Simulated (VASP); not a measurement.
A run of VASP 6.6.1:

INCAR

```
SYSTEM = PIr2
ALGO = Normal ; EDIFF = 1E-7
EDIFFG = -0.04 ; ENCUT = 600
GGA = PE ; IBRION = 2
ISIF = 3 ; ISMEAR = 0
LASPH = .True. ; LCHARG = .False.
LREAL = .False. ; LWAVE = .False.
NELM = 80 ; NSW = 90
PREC = Accurate ; SIGMA = 0.1
```

The input KPOINTS:

```
k-points
0
Gamma
  6 6 6
  0 0 0
```

POSCAR

```
PIr2
1.0
    0.0000000000      2.7787427900      2.7787427900
    2.7787427900      0.0000000000      2.7787427900
    2.7787427900      2.7787427900      0.0000000000
P Ir
1 2
Direct
    0.0000000000      0.0000000000      0.0000000000
    0.2500000000      0.2500000000      0.2500000000
    0.7500000000      0.7500000000      0.7500000000
```

Potentials or basis: VASP PAW PBE potentials, release 64 (P, Ir).

The run is started by

```sh
$ cat potpaw_PBE.64/P/POTCAR potpaw_PBE.64/Ir/POTCAR > POTCAR
$ mpirun -np 1 vasp_std > vasp.out
```

Hardware: 1 thread of Intel(R) Xeon(R) Platinum 8375C CPU @ 2.90GHz (Ice Lake), on a shared host.

Q: How long does it take, and how much memory?

A: Run time: 34 s on 1 thread of Intel(R) Xeon(R) Platinum 8375C CPU @ 2.90GHz (Ice Lake), with other jobs on the host, peak memory 0.19 GiB. Counts: scf iterations 34, k points 16, ion steps 3.
